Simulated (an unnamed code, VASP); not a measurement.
# HfS2: VASP beside the unnamed code

One calculation is typed for both programs; each brings its own data sets. How far apart do they land? Of the first pair: The cell is taken from a series of runs on this material, whose earlier steps may have relaxed, scaled, displaced or heated it; both programs get it as it stands.

Calculated with the unnamed code; plane waves, with VASP 6.6.1 beside it; LDA.

## 1. The structure

It takes space group P-3m1 (No. 164, trigonal). The conventional cell has a = 3.557 Å, b = 3.557 Å, c = 5.684 Å, α = 90.00°, β = 90.00°, γ = 120.00°. Nearest to Hf lie 6 S at 2.51 Å. Nearest to S lie 3 Hf at 2.51 Å. Farther neighbours and most contacts between anions are not listed.

## 2. VASP: relaxation of cell and atoms, LDA

The relaxed volume is the usual yardstick between codes: in a stiff, nearly cubic crystal its relative difference is about their pressure difference at one cell divided by the bulk modulus.

Lines of VASP's logs that name or quote its potential files are left out.

Input file INCAR:

```
SYSTEM = HfS2
PREC = Accurate
ENCUT = 500
EDIFF = 1E-07
NELM = 120
ISMEAR = 0
SIGMA = 0.02
LREAL = .FALSE.
ALGO = Normal
GGA = PW92
NBANDS = 17
LASPH = .TRUE.
LORBIT = 11
LWAVE = .FALSE.
LCHARG = .FALSE.
ISIF = 3
IBRION = 2
NSW = 80
EDIFFG = -0.005
GGA_COMPAT = .FALSE.
NELMIN = 4
EFERMI = MIDGAP
KPAR = 2
```

Input file POSCAR:

```
HfS2
1.0
    3.5568350000      0.0000000000      0.0000000000
   -1.7784170000      3.0803090000      0.0000000000
    0.0000000000      0.0000000000      5.6837860000
Hf S
1 2
Direct
    0.0000000000      0.0000000000      0.0000000000
    0.6666666667      0.3333333333      0.7456470036
    0.3333333333      0.6666666667      0.2543529964
```

Input file KPOINTS:

```
Automatic mesh
0
Gamma
9 9 6
0 0 0
```

Potentials, in the order of the species: Hf_pv and S (LDA family, release 64).

Started as:

```
> mpirun -np 2 vasp_std
```

Numbers of over 12 decimals in the logs are rounded to 6 here.

What it wrote:

```text
[banner, memory and clock lines left out]
running    2 mpi-ranks, on    1 nodes
 distrk:  each k-point on    1 cores,    2 groups
 distr:  one band on    1 cores,    1 groups

 POSCAR found type information on POSCAR HfS
 POSCAR found :  2 types and       3 ions
|                                                                             |
|               ----> ADVICE to this user running VASP <----                  |
|                                                                             |
|     You enforced a specific xc type in the INCAR file but a different       |
|     [... a line on the potential file left out ...]
|     I HOPE YOU KNOW WHAT YOU ARE DOING!                                     |
|                                                                             |

 LDA part: xc-table for (Slater(with rela. corr.)+PW92), standard interpolation
 POSCAR, INCAR and KPOINTS ok, starting setup
 FFT: planning ... GRIDC
 FFT: planning ... GRID_SOFT
 FFT: planning ... GRID
 WAVECAR not read
 entering main loop
       N       E                     dE             d eps       ncg     rms          rms(c)
DAV:   1     0.848957204875E+02    0.84896E+02   -0.10859E+04  2108   0.113E+03
DAV:   2    -0.219380437341E+02   -0.10683E+03   -0.10448E+03  2786   0.238E+02
DAV:   3    -0.264977968746E+02   -0.45598E+01   -0.45459E+01  2780   0.436E+01
DAV:   4    -0.265496661590E+02   -0.51869E-01   -0.51843E-01  2879   0.532E+00
DAV:   5    -0.265506528476E+02   -0.98669E-03   -0.98644E-03  2977   0.687E-01    0.547E+01
DAV:   6    -0.250042877916E+02    0.15464E+01   -0.44190E+00  2428   0.101E+01    0.394E+01
DAV:   7    -0.249263919381E+02    0.77896E-01   -0.15023E+00  2813   0.708E+00    0.310E+00
DAV:   8    -0.248749172224E+02    0.51475E-01   -0.21039E-01  2524   0.274E+00    0.190E+00
DAV:   9    -0.248709811737E+02    0.39360E-02   -0.33871E-02  2757   0.106E+00    0.597E-01
DAV:  10    -0.248711405336E+02   -0.15936E-03   -0.29785E-03  2554   0.305E-01    0.260E-01
DAV:  11    -0.248711792833E+02   -0.38750E-04   -0.22656E-04  2858   0.960E-02    0.366E-01
DAV:  12    -0.248711370998E+02    0.42184E-04   -0.14364E-04  2526   0.684E-02    0.291E-02
DAV:  13    -0.248711379057E+02   -0.80592E-06   -0.10489E-05  2753   0.200E-02    0.483E-03
DAV:  14    -0.248711379167E+02   -0.11006E-07   -0.20836E-07  2377   0.322E-03
   1 F= -.24871138E+02 E0= -.24871138E+02  d E =-.248711E+02
 curvature:   0.00 expect dE= 0.000E+00 dE for cont linesearch  0.000E+00
 trial: gam= 0.00000 g(F)=  0.214E-03 g(S)=  0.107E-02 ort = 0.000E+00 (trialstep = 0.100E+01)
 search vector abs. value=  0.128E-02
 bond charge predicted
       N       E                     dE             d eps       ncg     rms          rms(c)
DAV:   1    -0.248746603474E+02   -0.35224E-02   -0.10717E-01  2563   0.225E+00    0.101E+00
DAV:   2    -0.248718026219E+02    0.28577E-02   -0.67872E-03  2350   0.516E-01    0.350E-01
DAV:   3    -0.248708615265E+02    0.94110E-03   -0.18600E-03  2571   0.276E-01    0.222E-01
DAV:   4    -0.248708138441E+02    0.47682E-04   -0.13579E-04  3040   0.804E-02    0.206E-01
DAV:   5    -0.248708067182E+02    0.71259E-05   -0.95292E-06  2644   0.176E-02    0.470E-02
DAV:   6    -0.248708036547E+02    0.30635E-05   -0.65082E-06  2731   0.168E-02    0.178E-02
DAV:   7    -0.248708036570E+02   -0.22796E-08   -0.37510E-07  2658   0.424E-03
   2 F= -.24870804E+02 E0= -.24870804E+02  d E =0.334260E-03
 trial-energy change:    0.000334  1 .order    0.000324   -0.001282    0.001929
 step:   0.3945(harm=  0.3993)  dis= 0.00090  next Energy=   -24.871390 (dE=-0.252E-03)
 bond charge predicted
       N       E                     dE             d eps       ncg     rms          rms(c)
DAV:   1    -0.248728040675E+02   -0.20004E-02   -0.39288E-02  2545   0.136E+00    0.614E-01
DAV:   2    -0.248717589584E+02    0.10451E-02   -0.25018E-03  2351   0.313E-01    0.211E-01
DAV:   3    -0.248714134083E+02    0.34555E-03   -0.67617E-04  2560   0.166E-01    0.134E-01
DAV:   4    -0.248713952568E+02    0.18152E-04   -0.51765E-05  3064   0.495E-02    0.123E-01
DAV:   5    -0.248713928011E+02    0.24556E-05   -0.32487E-06  2649   0.104E-02    0.339E-02
DAV:   6    -0.248713916618E+02    0.11393E-05   -0.22729E-06  2690   0.979E-03    0.103E-02
DAV:   7    -0.248713916623E+02   -0.49204E-09   -0.12572E-07  1745   0.253E-03
   3 F= -.24871392E+02 E0= -.24871392E+02  d E =-.253746E-03
 curvature:  -0.20 expect dE=-0.187E-06 dE for cont linesearch -0.372E-09
 trial: gam=-0.00048 g(F)=  0.890E-07 g(S)=  0.847E-06 ort = 0.155E-05 (trialstep = 0.879E+00)
 search vector abs. value=  0.935E-06
 reached required accuracy - stopping structural energy minimisation
```

OUTCAR, selected parts (step 2):

```text
ion  position               nearest neighbor table
   1  0.000  0.000  0.000-   3 2.51   2 2.51   3 2.51   2 2.51   2 2.51   3 2.51
   2  0.667  0.333  0.746-   1 2.51   1 2.51   1 2.51
   3  0.333  0.667  0.254-   1 2.51   1 2.51   1 2.51

  LATTYP: Found a hexagonal cell.
 ALAT       =     3.5568350000
 C/A-ratio  =     1.5979897859

 Subroutine GETGRP returns: Found 12 space group operations
 (whereof 12 operations were pure point group operations)

The static configuration has the point symmetry D_3d.

 Found     62 irreducible k-points:

   k-points           NKPTS =     62   k-points in BZ     NKDIM =     62   number of bands    NBANDS=     17

   dimension x,y,z NGX =    28 NGY =   28 NGZ =   42
   dimension x,y,z NGXF=    56 NGYF=   56 NGZF=   84

   ENCUT  =  500.0 eV  36.75 Ry    6.06 a.u.   6.48  6.48 10.36*2*pi/ulx,y,z

   NELECT =      22.0000    total number of electrons

 k-points in reciprocal lattice and weights: Automatic mesh
   0.00000000  0.00000000  0.00000000       0.002
   0.11111111 -0.00000000  0.00000000       0.012
   0.22222222 -0.00000000  0.00000000       0.012
   0.33333333 -0.00000000  0.00000000       0.012
   0.44444444 -0.00000000  0.00000000       0.012
   0.11111111  0.11111111  0.00000000       0.012
   0.22222222  0.11111111  0.00000000       0.025
   0.33333333  0.11111111  0.00000000       0.025
   0.44444444  0.11111111  0.00000000       0.012
[...]
0.33333333  0.22222222  0.50000000       0.025
   0.33333333  0.33333333  0.50000000       0.004

 average (electrostatic) potential at core
       1 -38.6149       2 -87.1403       3 -87.1403

 E-fermi :   4.3831

 k-point     1 :       0.0000    0.0000    0.0000
  band No.  band energies     occupation
    ...
      7       1.0123      2.00000
      8       1.0123      2.00000
      9       3.8982      2.00000
     10       3.8982      2.00000
     11       4.0589      2.00000
     12       5.7526      0.00000
     13       5.7526      0.00000
     14       6.2906      0.00000
     15       9.2413      0.00000
     16       9.2413      0.00000
    ...

 k-point     2 :       0.1111   -0.0000    0.0000
  band No.  band energies     occupation
    ...
      7       0.8413      2.00000
      8       1.0951      2.00000
      9       2.9430      2.00000
     10       3.5058      2.00000
     11       4.0187      2.00000
     12       5.7452      0.00000
     13       6.2010      0.00000
     14       6.5311      0.00000
     15       8.8642      0.00000
     16       9.2493      0.00000
    ...

 k-point     3 :       0.2222   -0.0000    0.0000
  band No.  band energies     occupation
    ...
      7       0.5676      2.00000
      8       1.2707      2.00000
      9       1.3819      2.00000
     10       2.9272      2.00000
     11       3.5494      2.00000
     12       5.4072      0.00000
     13       6.8969      0.00000
     14       7.0825      0.00000
     15       9.3234      0.00000
     16       9.5085      0.00000
    ...

  Total        0.0022422      0.0022422     -0.0065286      0.0000000      0.0000000     -0.0000000
  in kB        0.0578515      0.0578514     -0.1684466      0.0000000      0.0000000     -0.0000000
  external PRESSURE =      -0.0175812 kB  Pullay stress =       0.0000000 kB

  energy-cutoff  :      500.00
  volume of cell :       62.10
      direct lattice vectors                 reciprocal lattice vectors
     3.553561957 -0.000000001 -0.000000000     0.281407785  0.162470840  0.000000000
    -1.776780479  3.077474463  0.000000000     0.000000000  0.324941770  0.000000000
    -0.000000000  0.000000000  5.678162453     0.000000000  0.000000000  0.176113313

 POSITION                                       TOTAL-FORCE (eV/Angst)
 -----------------------------------------------------------------------------------
      0.00000      0.00000      0.00000         0.000000      0.000000      0.000000
      1.77678      1.02582      4.23480        -0.000000      0.000000     -0.000960
      0.00000      2.05165      1.44336        -0.000000      0.000000      0.000960
 -----------------------------------------------------------------------------------
    total drift:                                0.000000     -0.000000      0.000000

  FREE ENERGIE OF THE ION-ELECTRON SYSTEM (eV)
  ---------------------------------------------------
  free  energy   TOTEN  =       -24.8713916623 eV

  energy  without entropy=      -24.8713916623  energy(sigma->0) =      -24.87139166

 reached required accuracy - stopping structural energy minimisation

 total charge
# of ion       s       p       d       tot
------------------------------------------
    1        0.322   6.576   1.552   8.450
    2        1.343   2.424   0.000   3.767
    3        1.343   2.424   0.000   3.767
--------------------------------------------------
tot          3.008  11.424   1.552  15.984

[... 3 further parts left out ...]
```

## 3. The unnamed code: relaxation of cell and atoms, LDA

The unnamed code runs on its default PAW (the set named soft_2) files.

The same cell, functional (in two slightly different forms), mesh and smearing now go to the unnamed code, which takes its cutoff from its data sets.

Input file input.yaml:

```yaml
crystal:
  lattice:
    - [3.5568346146, 0.0, 0.0]
    - [-1.7784173073, 3.0803091333, 0.0]
    - [0.0, 0.0, 5.6837859604]
  atoms:
    - { symbol: Hf, position: [0.0, 0.0, 0.0] }
    - { symbol: S, position: [0.6666666667, 0.3333333333, 0.7456469731] }
    - { symbol: S, position: [0.3333333333, 0.6666666667, 0.2543530269] }
kpoints:
  mp_grid: { grid: [9, 9, 6] }
hamiltonian:
  xc: lda
scf:
  occupations: { method: gaussian, width: 0.02 }
output:
  forces: true
  stress: true
  eigenvalues: true
relax:
  adjacent_minimum: "off"
  f_tol: 0.005
  max_steps: 80
  cell: { stress_tol: 0.05 }
```

Started as:

```
> dft run input.yaml --threads 8 --pin off --max-ram 14336MiB --backend cpu --events-out ev --progress --plain --runs-dir out
```

What it wrote:

```text
Engine: dft, x86_64-unknown-linux-gnu
Pseudopotentials: kind: paw
Pseudopotential: Hf, paw, valence charge 26, recommended cutoff 420 eV (normal), Hf.paw
Pseudopotential: S, paw, valence charge 6, recommended cutoff 420 eV (normal), S.paw
Functional definition: SPW92
  exchange = slater_x
  correlation = pw_c
Crystal: 3 atoms, lattice volume = 62.272 Å³
Basis set: ecut = 420 eV, 1213 PW (Γ)
Bands: 23, of which v1, the nominal top of the filled ones, is band 19 counted from 1 (18 counted from 0)
Symmetry: 12 space group operations
Space group: P-3m1 (ITA 164), of the structure as read, at distance tolerance 4.0e-5 Å
k-points: 62 of 486
Non-local potential: Hf, projectors of the file, l = 0: 3, l = 1: 2, l = 2: 2, l = 3: 3
Non-local potential: S, projectors of the file, l = 0: 2, l = 1: 2, l = 2: 2
PAW form: soft (Blöchl's): semilocal exchange-correlation on the pseudo side does not see the compensation charge
PAW frozen core: Hf, regenerated for the run's functional, and the local potential with it (the file was generated under x = pbe(κ = 0.804, μ = 0.219515), c = pbe(β = 0.066725))
PAW frozen core: S, regenerated for the run's functional, and the local potential with it (the file was generated under x = pbe(κ = 0.804, μ = 0.219515), c = pbe(β = 0.066725))
PAW one-centre angular grid: Hf, 590 points (default); XC on 64 Gauss nodes
PAW one-centre angular grid: S, 110 points (default); XC on 64 Gauss nodes
Initial density: superposition of atomic densities (neutral atoms: chi_scale 0, normalization atom), corrected by the library's trained network
Initial wavefunctions: pseudopotential atomic-orbital guess
Functional: x = slater, c = lda
SCF iter   1: F=—  HF=-17220.692669 eV  |F-HF|=—  |Δ(HF+E_count)|=         —  Δρ=7.08e-3  dr2=4.94e-2  ethr=1.77e-3  ⟨swp⟩=6.0  Hψ=6118  notcnv=0
preconditioner: auto → Resta (q_TF=auto, 2.513 Å⁻¹)  ε∞=5.8  [insulator: Δε(μ)=0.518 eV  Ē_g=11.725 eV  σ=0.020 eV  W_gap=1.00  n_scr=22 (ndim 8)  ℏωp=25.8 eV  f_vac=0.032  D(μ)=0.00/eV (n_scr^D=0)  ε∞_Penn≈5.8]
SCF iter   2: F=—  HF=-17220.683249 eV  |F-HF|=—  |Δ(HF+E_count)|=   9.42e-3  Δρ=3.11e-3  dr2=3.85e-3  ethr=1.30e-4  ⟨swp⟩=2.2  Hψ=2227  notcnv=0
SCF iter   3: F=—  HF=-17220.682347 eV  |F-HF|=—  |Δ(HF+E_count)|=   9.02e-4  Δρ=1.33e-3  dr2=8.03e-4  ethr=1.01e-5  ⟨swp⟩=2.0  Hψ=1923  notcnv=0
SCF iter   4: F=—  HF=-17220.682119 eV  |F-HF|=—  |Δ(HF+E_count)|=   2.28e-4  Δρ=5.72e-4  dr2=1.97e-4  ethr=2.11e-6  ⟨swp⟩=2.3  Hψ=2582  notcnv=0
SCF iter   5: F=—  HF=-17220.682096 eV  |F-HF|=—  |Δ(HF+E_count)|=   2.31e-5  Δρ=1.10e-4  dr2=1.42e-5  ethr=5.19e-7  ⟨swp⟩=2.2  Hψ=2341  notcnv=0
SCF iter   6: F=—  HF=-17220.682094 eV  |F-HF|=—  |Δ(HF+E_count)|=   1.79e-6  Δρ=2.61e-5  dr2=7.01e-7  ethr=3.75e-8  ⟨swp⟩=2.0  Hψ=1795  notcnv=0
SCF iter   7: F=-17220.682094 eV  HF=-17220.682094 eV  |F-HF|=5.86e-9  |Δ(HF+E_count)|=   2.18e-7  Δρ=5.96e-6  dr2=3.08e-8  ethr=2.63e-10  ⟨swp⟩=5.0  Hψ=5358  notcnv=0
SCF 1 converged in 7 iterations: F = -17220.682094 eV  dr2 = 3.08e-8
  greatest PAW one-centre occupation: 0.998 electrons in one spin orbital (limit 2), on the Hf atom at site 0 (counted from 0), in its partial waves of l = 3
relax step   1: F+E_penalty+E_count = -17220.68209408 eV  Δ(F+E_penalty+E_count) = +0.000e0 eV  max|allowed force component| = 5.623e-4 eV/Å  Δτ_max = 0.0000 Å  P = -0.017 GPa  Ω = 62.272 Å³  (7 SCF iters, dr2 threshold 1.00e-7 eV, accepted)
Initial density: handed on by an earlier stage of this run
Initial wavefunctions: pseudopotential atomic-orbital guess (no wavefunctions were taken with the density)
iter 1 solved again at ethr=2.33e-7 eV; its pass at ethr=3.10e-3 eV (dr2=8.86e-5 eV) is discarded
SCF iter   1: F=—  HF=-17220.682093 eV  |F-HF|=—  |Δ(HF+E_count)|=         —  Δρ=6.07e-6  dr2=3.36e-8  ethr=2.33e-7  ⟨swp⟩=3.0  Hψ=9928  notcnv=0
eigensolver tolerance schedule: the retry pair's looser diagonalisation over-reported the residual by 2639.81 of it (diagonalisation noise at 0.25 of the residual, at the tolerance the schedule requests for it); recorded, not acted on — ethr = c·dr2/N_el stays at c = 1.0e-1
preconditioner: auto → Resta (q_TF=auto, 2.513 Å⁻¹)  ε∞=5.8  [insulator: Δε(μ)=0.621 eV  Ē_g=11.714 eV  σ=0.020 eV  W_gap=1.00  n_scr=22 (ndim 8)  ℏωp=25.8 eV  f_vac=0.029  D(μ)=0.00/eV (n_scr^D=0)  ε∞_Penn≈5.8]
SCF iter   2: F=—  HF=-17220.682094 eV  |F-HF|=—  |Δ(HF+E_count)|=   7.80e-7  Δρ=4.60e-6  dr2=1.76e-8  ethr=8.83e-11  ⟨swp⟩=2.6  Hψ=2768  notcnv=0
SCF iter   3: F=—  HF=-17220.682094 eV  |F-HF|=—  |Δ(HF+E_count)|=   3.32e-9  Δρ=2.67e-6  dr2=7.39e-9  ethr=4.64e-11  ⟨swp⟩=2.8  Hψ=2548  notcnv=0
SCF iter   4: F=—  HF=-17220.682094 eV  |F-HF|=—  |Δ(HF+E_count)|=   3.61e-9  Δρ=6.53e-7  dr2=4.37e-10  ethr=1.95e-11  ⟨swp⟩=2.0  Hψ=2391  notcnv=0
SCF iter   5: F=—  HF=-17220.682094 eV  |F-HF|=—  |Δ(HF+E_count)|=  2.91e-11  Δρ=1.44e-7  dr2=1.14e-11  ethr=1.00e-12  ⟨swp⟩=4.5  Hψ=7723  notcnv=0
SCF iter   6: F=-17220.682094 eV  HF=-17220.682094 eV  |F-HF|=3.64e-12  |Δ(HF+E_count)|=    0.00e0  Δρ=6.59e-8  dr2=4.42e-12  ethr=1.00e-12  ⟨swp⟩=5.0  Hψ=6292  notcnv=0
SCF 2 converged in 6 iterations: F = -17220.682094 eV  dr2 = 4.42e-12
relax step   2: F+E_penalty+E_count = -17220.68209409 eV  Δ(F+E_penalty+E_count) = -1.171e-8 eV  max|allowed force component| = 5.785e-4 eV/Å  Δτ_max = 0.0000 Å  P = -0.017 GPa  Ω = 62.272 Å³  stress off target by 2.69e-2 GPa  SCF on the basis re-selected at this cell (its energy is not comparable with the rows above)  (6 SCF iters)
basis re-selected at this cell: Δ(F+E_penalty+E_count) = -1.171e-8 eV, ΔP = -0.000 GPa vs the last step (what re-selecting the basis moved, of the pressure what is left beyond the Pulay correction that the steps carried, after the strain that the cell walked since its last selection, with what the two solves' SCF thresholds leave and, on support functions, any second-order correction that the steps lacked; it is no m [...]
SCF converged after 6 iterations
Free energy (F): -17220.682094 eV
Harris-Foulkes:  -17220.682094 eV  (|F-HF|=3.64e-12)
Internal energy: -17220.682094 eV  (E = F + TS)
E sigma→0 (E₀):  -17220.682094 eV
Fermi energy:    10.430839 eV
--- Per-component energies (eV) ---
  E_band       = -174.767350
  E_kinetic    = 638.339334
  E_local      = -7923.081263  (includes V_loc(G=0)·N_el)
  E_nonlocal   = -1173.061860
  E_hartree    = 3660.657613
  E_xc         = -490.753773
  E_vxc        = -442.941173  (∫ρ·V_xc dr)
  E_paw        = -7823.080265  (= ΣΔE_a)
  E_vpaw       = 1404.662338  (= ΣTr[D̂ρ^β])
  E_aug_tail   = 0.000002  (compensation charges beyond the density's cutoff)
  E_ewald      = -4112.465519
  E_core_change = 2.763638  (= ΣΔE_core)
  E_smearing   = -0.000000  (= −TS)
  E_closure    = 0.000000  (closes the sum)
  Σ components = -17220.682094   (vs F -17220.682094, Δ=0.00e0)
--- Forces (eV/Å), atoms counted from 1 ---
  atom   1  Hf    -0.00000000     0.00000000     0.00000000
  atom   2  S     -0.00000000     0.00000000    -0.00057849
  atom   3  S      0.00000000    -0.00000000     0.00057849
  max |Σ_I F_I| component: 9.25e-18 eV/Å
--- Stress (GPa, compression-positive) ---
       -0.011707      -0.000000      -0.000000
       -0.000000      -0.011707      -0.000000
       -0.000000       0.000000      -0.026866
  P = ⅓ Tr σ = -0.0168 GPa (-0.168 kbar)
--- Band table (eV; the first three rows and the last of 62) ---
  k-point 0: bands = [... 15 lower, 7.0510, 9.9541, 9.9541, 10.1211, 11.7838, 11.7838, 12.3176, 15.2436]
  k-point 1: bands = [... 15 lower, 7.0658, 9.5465, 9.9004, 9.9004, 11.7674, 11.7674, 12.5037, 15.3896]
  k-point 2: bands = [... 15 lower, 7.0964, 8.4629, 9.7959, 9.7959, 11.7341, 11.7341, 12.6728, 15.7087]
  k-point 61: bands = [... 15 lower, 6.0881, 7.4555, 8.0356, 8.0356, 12.6861, 13.1088, 13.1088, 16.4008]
--- Relaxed structure (1 steps of the walk, 1 accepted, 1 SCFs on fresh bases) ---
  F+E_penalty+E_count = -17220.68209409 eV   max|allowed force component| = 5.785e-4 eV/Å   (the final SCF, on the basis selected at the relaxed cell)
  cell:  # Å, volume = 62.2724 Å³
    - [3.556835, 0.0, 0.0]
    - [-1.778417, 3.080309, 0.0]
    - [0.0, 0.0, 5.6837859604]
  atoms:
    - { symbol: Hf, position: [0.0, 0.0, 0.0] }
    - { symbol: S, position: [0.666667, 0.333333, 0.7456469731] }
    - { symbol: S, position: [0.333333, 0.666667, 0.254353] }
```

The job ended after 0.79 s (8 threads of AMD EPYC 9R45 (Zen 5), shared host; peak memory 0.53 GiB).

Reading the cycles: dr2 is the Hartree energy of the density residual (eV), the measure of convergence; HF is the Harris–Foulkes estimate of the energy, which meets the free energy F at convergence.

## 4. Comparison

Known differences besides the potentials themselves: the data sets hold 38 valence electrons in the unnamed code (on its default PAW (the set named soft_2) files) and 22 in VASP; the cutoff is 420 eV in the unnamed code and 500 eV in VASP; VASP's log shows a relativistic correction to its local exchange, the unnamed code's none; the unnamed code adds a Pulay correction to the stress that steers its cell, VASP none. Total energies have different zeros and are not compared.

Compared:

```
                                         quantity  unnamed  VASP  difference
                                      volume (Å³)   62.27  62.10     +0.28 %
edge a after relaxation, in the typed setting (Å)   3.557  3.554     +0.09 %
edge c after relaxation, in the typed setting (Å)   5.684  5.678     +0.10 %
```

(Continued in part 2 of 2.)

[Lines on the potential files, build, host, timing and source positions are cut from VASP's logs without a mark.]

[Logs are printed without paths, hosts, clocks, repeated set-up lines and the standing remarks that a program may print on its own settings, such as how far it seeks lower states.]

[Hosts, paths, dates, database ids (printed as entryN), source tags and the programs' standing remarks are cut or masked in the printed files.]

[VASP runs that did not converge can be left out without a line of their own.]
